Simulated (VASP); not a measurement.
# Cu4F in VASP: relaxation of the atoms with PBEsol

Aim: the relaxation of the atoms of Cu4F with PBEsol.

All numbers are computed with VASP 6.6.1; they aren't measurements. Logs are shortened: lines on timing, memory, paths and dates and some standing lists are left out, and cuts for length are marked.

## Step 1: The cell of the first run

The cell holds a slab with vacuum, 5 atoms: a = 2.520 Å, b = 2.520 Å, c = 25.172 Å, α = 90.00°, β = 90.00°, γ = 120.00°.

## Step 2: Relaxation of the atoms, PBEsol

File INCAR:

```
SYSTEM = Cu4F
PREC = Accurate
ENCUT = 520
EDIFF = 1E-6
ISMEAR = 0
SIGMA = 0.1
LREAL = .FALSE.
LASPH = .TRUE.
NELM = 60
ALGO = Normal
ISIF = 2
LWAVE = .FALSE.
LCHARG = .FALSE.
LDIPOL = .TRUE.
IDIPOL = 3
DIPOL = 0.5 0.5 0.499
GGA = PS
IBRION = 2
NSW = 90
EDIFFG = -0.03
```

File KPOINTS:

```
regular mesh
0
G
  12 12 1
  0 0 0
```

File POSCAR:

```
Cu4F
1.0
    2.5196845177      0.0000000000      0.0000000000
   -1.2598422588      2.1821108018      0.0000000000
    0.0000000000      0.0000000000     25.1719413811
Cu F
4 1
Selective dynamics
Direct
    0.6666666667      0.3333333333      0.3376775700  F F F
    0.3333333333      0.6666666667      0.4194080080  F F F
    0.0000000000      0.0000000000      0.5001010446  T T T
    0.6666666667      0.3333333333      0.5807085463  T T T
    0.6666666667      0.3333333333      0.6561894149  T T T
```

Potentials or basis: VASP PAW PBE potentials, release 64 (Cu, F).

Launch:

```
$ cat potpaw_PBE.64/Cu/POTCAR potpaw_PBE.64/F/POTCAR > POTCAR
$ mpirun -np 1 vasp_std > vasp.out
```

OUTCAR:

```text
SYSTEM = Cu4F
   PREC = Accurate
   ENCUT = 520
   EDIFF = 1E-6
   ISMEAR = 0
   LREAL = .FALSE.
   LASPH = .TRUE.
   NELM = 60
   ISIF = 2
   GGA = PS
   IBRION = 2
   NSW = 90
   EDIFFG = -0.03

 ion  position               nearest neighbor table
   1  0.667  0.333  0.338-   2 2.52   2 2.52   2 2.52
   2  0.333  0.667  0.419-   3 2.50   3 2.50   3 2.50   1 2.52   1 2.52   1 2.52
   3  0.000  0.000  0.500-   4 2.50   4 2.50   4 2.50   2 2.50   2 2.50   2 2.50
   4  0.667  0.333  0.581-   5 1.90   3 2.50   3 2.50   3 2.50
   5  0.667  0.333  0.656-   4 1.90

  LATTYP: Found a hexagonal cell.
 ALAT       =     2.5196845177
 C/A-ratio  =     9.9901163040

  Lattice vectors:

 A1 = (   2.5196845177,   0.0000000000,   0.0000000000)
 A2 = (  -1.2598422588,   2.1821108018,   0.0000000000)
 A3 = (   0.0000000000,   0.0000000000,  25.1719413811)

Analysis of symmetry for initial positions (statically):
=====================================================================
 Subroutine PRICEL returns:
 Original cell was already a primitive cell.

 Routine SETGRP: Setting up the symmetry group for a
 hexagonal supercell.

 Subroutine GETGRP returns: Found  6 space group operations
 (whereof  6 operations were pure point group operations)
 out of a pool of 24 trial point group operations.

The static configuration has the point symmetry C_3v.

Analysis of symmetry for dynamics (positions and initial velocities):
=====================================================================
 Subroutine PRICEL returns:
 Original cell was already a primitive cell.

 Routine SETGRP: Setting up the symmetry group for a
 hexagonal supercell.

 Subroutine GETGRP returns: Found  6 space group operations
 (whereof  6 operations were pure point group operations)
 out of a pool of 24 trial point group operations.

The dynamic configuration has the point symmetry C_3v.

Analysis of constrained symmetry for selective dynamics:
=====================================================================
 Subroutine PRICEL returns:
 Original cell was already a primitive cell.

 Routine SETGRP: Setting up the symmetry group for a
 hexagonal supercell.

 Subroutine GETGRP returns: Found  6 space group operations
 (whereof  6 operations were pure point group operations)
 out of a pool of 24 trial point group operations.

The constrained configuration has the point symmetry C_3v.

 Subroutine INISYM returns: Found  6 space group operations
 (whereof  6 operations are pure point group operations),
 and found     1 'primitive' translations

----------------------------------------------------------------------------------------

                                     Primitive cell

  volume of cell :     138.4011

  direct lattice vectors                    reciprocal lattice vectors
     2.519684518  0.000000000  0.000000000     0.396875082  0.229135936  0.000000000
    -1.259842259  2.182110802  0.000000000     0.000000000  0.458271871  0.000000000
     0.000000000  0.000000000 25.171941381     0.000000000  0.000000000  0.039726773

  length of vectors
     2.519684518  2.519684518 25.171941381     0.458271871  0.458271871  0.039726773

  position of ions in fractional coordinates (direct lattice)
     0.666666667  0.333333333  0.337677570
     0.333333333  0.666666667  0.419408008
     0.000000000  0.000000000  0.500101045
     0.666666667  0.333333333  0.580708546
     0.666666667  0.333333333  0.656189415

  ion indices of the primitive-cell ions
   primitive index   ion index
                 1           1
                 2           2
                 3           3
                 4           4
                 5           5

----------------------------------------------------------------------------------------

 KPOINTS: regular mesh

Automatic generation of k-mesh.
 Grid dimensions read from file:
 generate k-points for:   12   12    1

 Generating k-lattice:

  Cartesian coordinates                     Fractional coordinates (reciprocal lattice)
     0.033072924  0.019094661  0.000000000     0.083333333  0.000000000  0.000000000
     0.000000000  0.038189323  0.000000000     0.000000000  0.083333333  0.000000000
     0.000000000  0.000000000  0.039726773     0.000000000  0.000000000  1.000000000

  Length of vectors
     0.038189323  0.038189323  0.039726773

  Shift w.r.t. Gamma in fractional coordinates (k-lattice)
     0.000000000  0.000000000  0.000000000

 Subroutine IBZKPT returns following result:
 ===========================================

 Found     19 irreducible k-points:

 Following reciprocal coordinates:
            Coordinates               Weight
  0.000000  0.000000  0.000000      1.000000
  0.083333 -0.000000  0.000000      6.000000
  0.166667  0.000000  0.000000      6.000000
  0.250000  0.000000  0.000000      6.000000
  0.333333 -0.000000  0.000000      6.000000
  0.416667 -0.000000  0.000000      6.000000
[... 11 lines left out ...]
  0.333333  0.250000  0.000000     12.000000
  0.333333  0.333333  0.000000      2.000000
   k-points           NKPTS =     19   k-points in BZ     NKDIM =     19   number of bands    NBANDS=     30
   number of dos      NEDOS =    301   number of ions     NIONS =      5
   total plane-waves  NPLWV =  76800
   dimension x,y,z NGX =    20 NGY =   20 NGZ =  192
   dimension x,y,z NGXF=    40 NGYF=   40 NGZF=  384
   ions per type =               4   1
   NGX,Y,Z   is equivalent  to a cutoff of  13.20, 13.20, 12.68 a.u.
   NGXF,Y,Z  is equivalent  to a cutoff of  26.39, 26.39, 25.36 a.u.
 SYSTEM =  Cu4F
   PREC   = accura    normal or accurate (medium, high low for compatibility)
   ISTART =      0    job   : 0-new  1-cont  2-samecut
   ICHARG =      2    charge: 1-file 2-atom 10-const
   ISPIN  =      1    spin polarized calculation?
   LNONCOLLINEAR =      F non collinear calculations
   LSORBIT =      F    spin-orbit coupling
   LASPH  =      T    aspherical Exc in radial PAW
   ENCUT  =  520.0 eV  38.22 Ry    6.18 a.u.   4.68  4.68 46.80*2*pi/ulx,y,z
   NELM   =     60;   NELMIN=  2; NELMDL= -5     # of ELM steps
   EDIFF  = 0.1E-05   stopping-criterion for ELM
   LREAL  =      F    real-space projection
   EDIFFG = -.3E-01   stopping-criterion for IOM
   NSW    =     90    number of steps for IOM
   IBRION =      2    ionic relax: 0-MD 1-quasi-New 2-CG
   NFREE  =      1    steps in history (QN), initial steepest desc. (CG)
   ISIF   =      2    stress and relaxation
   ISYM   =      2    0-nonsym 1-usesym 2-fastsym
   POTIM  = 0.5000    time-step for ionic-motion
   TEBEG  =    0.0;   TEEND  =   0.0 temperature during run
   PSTRESS=    0.0 pullay stress
   NELECT =      51.0000    total number of electrons
   NUPDOWN=      -1.0000    fix difference up-down
   EMIN   =  10.00;   EMAX   =-10.00  energy-range for DOS
   EFERMI =   0.00;   METHOD = LEGACY
   ISMEAR =     0;   SIGMA  =   0.10  broadening in eV -4-tet -1-fermi 0-gaus
   EFERMI_NEDOS =   21; number of points for ismear=-14 and -15
   IALGO  =     38    algorithm
   IMIX   =      4    mixing-type and parameters
     AMIX     =   0.40;   BMIX     =  1.00
     AMIX_MAG =   1.60;   BMIX_MAG =  1.00
  volume/ion in A,a.u.               =      27.68       186.80
  Fermi-wavevector in a.u.,A,eV,Ry     =   1.173685  2.217944 18.742531  1.377537
  Thomas-Fermi vector in A             =   2.310094
   LORBIT       =      0    0 simple, 1 ext, 2 COOP (PROOUT), +10 PAW based schemes
   GGA     = PS    functional components
   LHFCALC =     F    Hartree Fock is set to
   AEXX    =    0.0000 exact exchange contribution
   IVDW    =     0    specifies the selected vdW correction
   LEPSILON=     F    determine dielectric tensor
   LRPA    =     F    only Hartree local field effects (RPA)
 conjugate gradient relaxation of ions
 non-spin polarized calculation
 Gauss-broadening in eV      SIGMA  =   0.10
  energy-cutoff  :      520.00
  volume of cell :      138.40
 maximum number of plane-waves:      3765
 NGX is ok and might be reduce to    20
   NGX =  9   NGY =  9   NGZ = 93

 dipolmoment           0.000000      0.000000     -0.010714 electrons x Angstroem

--------------------------------------- Ionic step        1  -------------------------------------------

 number of electron      51.0000004 magnetization

 Free energy of the ion-electron system (eV)
  ---------------------------------------------------
  ext. energy  EPLUGINS =         0.00000000
  ---------------------------------------------------
  free energy    TOTEN  =       -19.19601276 eV

  energy without entropy =      -19.17302823  energy(sigma->0) =      -19.18452049

------------------------ aborting loop because EDIFF is reached ----------------------------------------

  FORCE on cell =-STRESS in cart. coord.  units (eV):
  Direction    XX          YY          ZZ          XY          YZ          ZX
  --------------------------------------------------------------------------------------
  -------------------------------------------------------------------------------------
  Total        0.4399139      0.4399139     -2.6494437      0.0000000     -0.0000000     -0.0000000
  in kB        5.0925887      5.0925887    -30.6708356      0.0000000     -0.0000000     -0.0000000
  external PRESSURE =      -6.8285528 kB  Pullay stress =       0.0000000 kB
[... 258 lines left out ...]
  energy  without entropy=      -19.2765436105  energy(sigma->0) =      -19.28769594

--------------------------------------- Ionic step        8  -------------------------------------------

 number of electron      50.9999988 magnetization

 dipolmoment           0.000000      0.000000      0.155449 electrons x Angstroem

 Free energy of the ion-electron system (eV)
  ---------------------------------------------------
  ext. energy  EPLUGINS =         0.00000000
  ---------------------------------------------------
  free energy    TOTEN  =       -19.29886516 eV

  energy without entropy =      -19.27658181  energy(sigma->0) =      -19.28772348

 E-fermi :  -2.2280     XC(G=0):  -5.5844

 val. band max:       -2.2315021810   @ k =   0.3333   0.1667   0.0000
 cond. band min:      -2.2089878733   @ k =   0.0833  -0.0000   0.0000
 fundamental gap:      0.0225143077
 Fermi energy:        -2.2280432757

 k-point     1 :       0.0000    0.0000    0.0000
  band No.  band energies     occupation
      1     -23.5915      2.00000
      2     -11.3856      2.00000
      3     -10.0142      2.00000
      4      -8.2606      2.00000
      5      -7.4732      2.00000
      6      -6.5447      2.00000
[... 616 lines left out ...]
     29       2.8961      0.00000
     30       3.2381      0.00000

------------------------ aborting loop because EDIFF is reached ----------------------------------------

 vacuum level on the upper side and lower side of the slab       (xc-potential included)         2.443        -2.547

  FORCE on cell =-STRESS in cart. coord.  units (eV):
  Direction    XX          YY          ZZ          XY          YZ          ZX
  --------------------------------------------------------------------------------------
  -------------------------------------------------------------------------------------
  Total        0.5693828      0.5693828     -0.4538857      0.0000000      0.0000000     -0.0000000
  in kB        6.5913629      6.5913629     -5.2543303      0.0000000      0.0000000     -0.0000000
  external PRESSURE =       2.6427985 kB  Pullay stress =       0.0000000 kB

 VOLUME and BASIS-vectors are now :
 -----------------------------------------------------------------------------
  energy-cutoff  :      520.00
  volume of cell :      138.40
      direct lattice vectors                 reciprocal lattice vectors
     2.519684518  0.000000000  0.000000000     0.396875082  0.229135936  0.000000000
    -1.259842259  2.182110802  0.000000000     0.000000000  0.458271871  0.000000000
     0.000000000  0.000000000 25.171941381     0.000000000  0.000000000  0.039726773
[... 11 lines left out ...]
  FREE ENERGIE OF THE ION-ELECTRON SYSTEM (eV)
  ---------------------------------------------------
  free  energy   TOTEN  =       -19.2988651606 eV

  energy  without entropy=      -19.2765818050  energy(sigma->0) =      -19.28772348

 reached required accuracy - stopping structural energy minimisation

 vacuum level on the upper side and lower side of the slab         7.877         2.772
```

Wall time 10 min (1 thread of AMD EPYC 7R13 (Zen 3), shared host); peak memory 0.27 GiB.

Results:

| Quantity | Value |
| --- | --- |
| Free energy | -19.2989 eV |
| Energy gained by relaxing | 20.6 meV/atom |
| Ionic steps | 8 |
| Band gap on the k mesh | zero (an odd number of electrons rules out a gap without spin polarisation) |

Step by step:
```csv
step,energy change (eV),largest force on free atoms (eV/Å),pressure (GPa)
1,0.0000,1.4135,-0.68
2,-0.0940,0.4097,0.38
3,-0.0961,0.3235,0.17
4,-0.1008,0.1718,0.26
5,-0.1028,0.0450,0.33
6,-0.1028,0.0470,0.35
7,-0.1028,0.0466,0.30
8,-0.1029,0.0266,0.26
```

Final structure:
```
Cu F
1.0
     2.51968    0.00000    0.00000
    -1.25984    2.18211    0.00000
     0.00000    0.00000   25.17194
Cu F
4 1
Direct
  0.66667 0.33333 0.33768
  0.33333 0.66667 0.41941
  0.00000 0.00000 0.50168
  0.66667 0.33333 0.58267
  0.66667 0.33333 0.65322
```

Levels at points of the mesh, in eV from the Fermi level:
```csv
k point,band 23,band 24,band 25,band 26,band 27,band 28,band 29,band 30
"(0.00, 0.00, 0.00)",-1.84,-1.62,-1.62,-0.64,0.16,0.16,4.16,4.94
"(0.50, 0.00, 0.00)",-0.58,-0.33,0.11,1.01,1.51,2.21,4.66,5.82
```

Caveat: the PAW data sets were made with another functional, which shifts forces and pressure a little.

The gap in the log of VASP goes by the Fermi energy; the results here count the filled bands.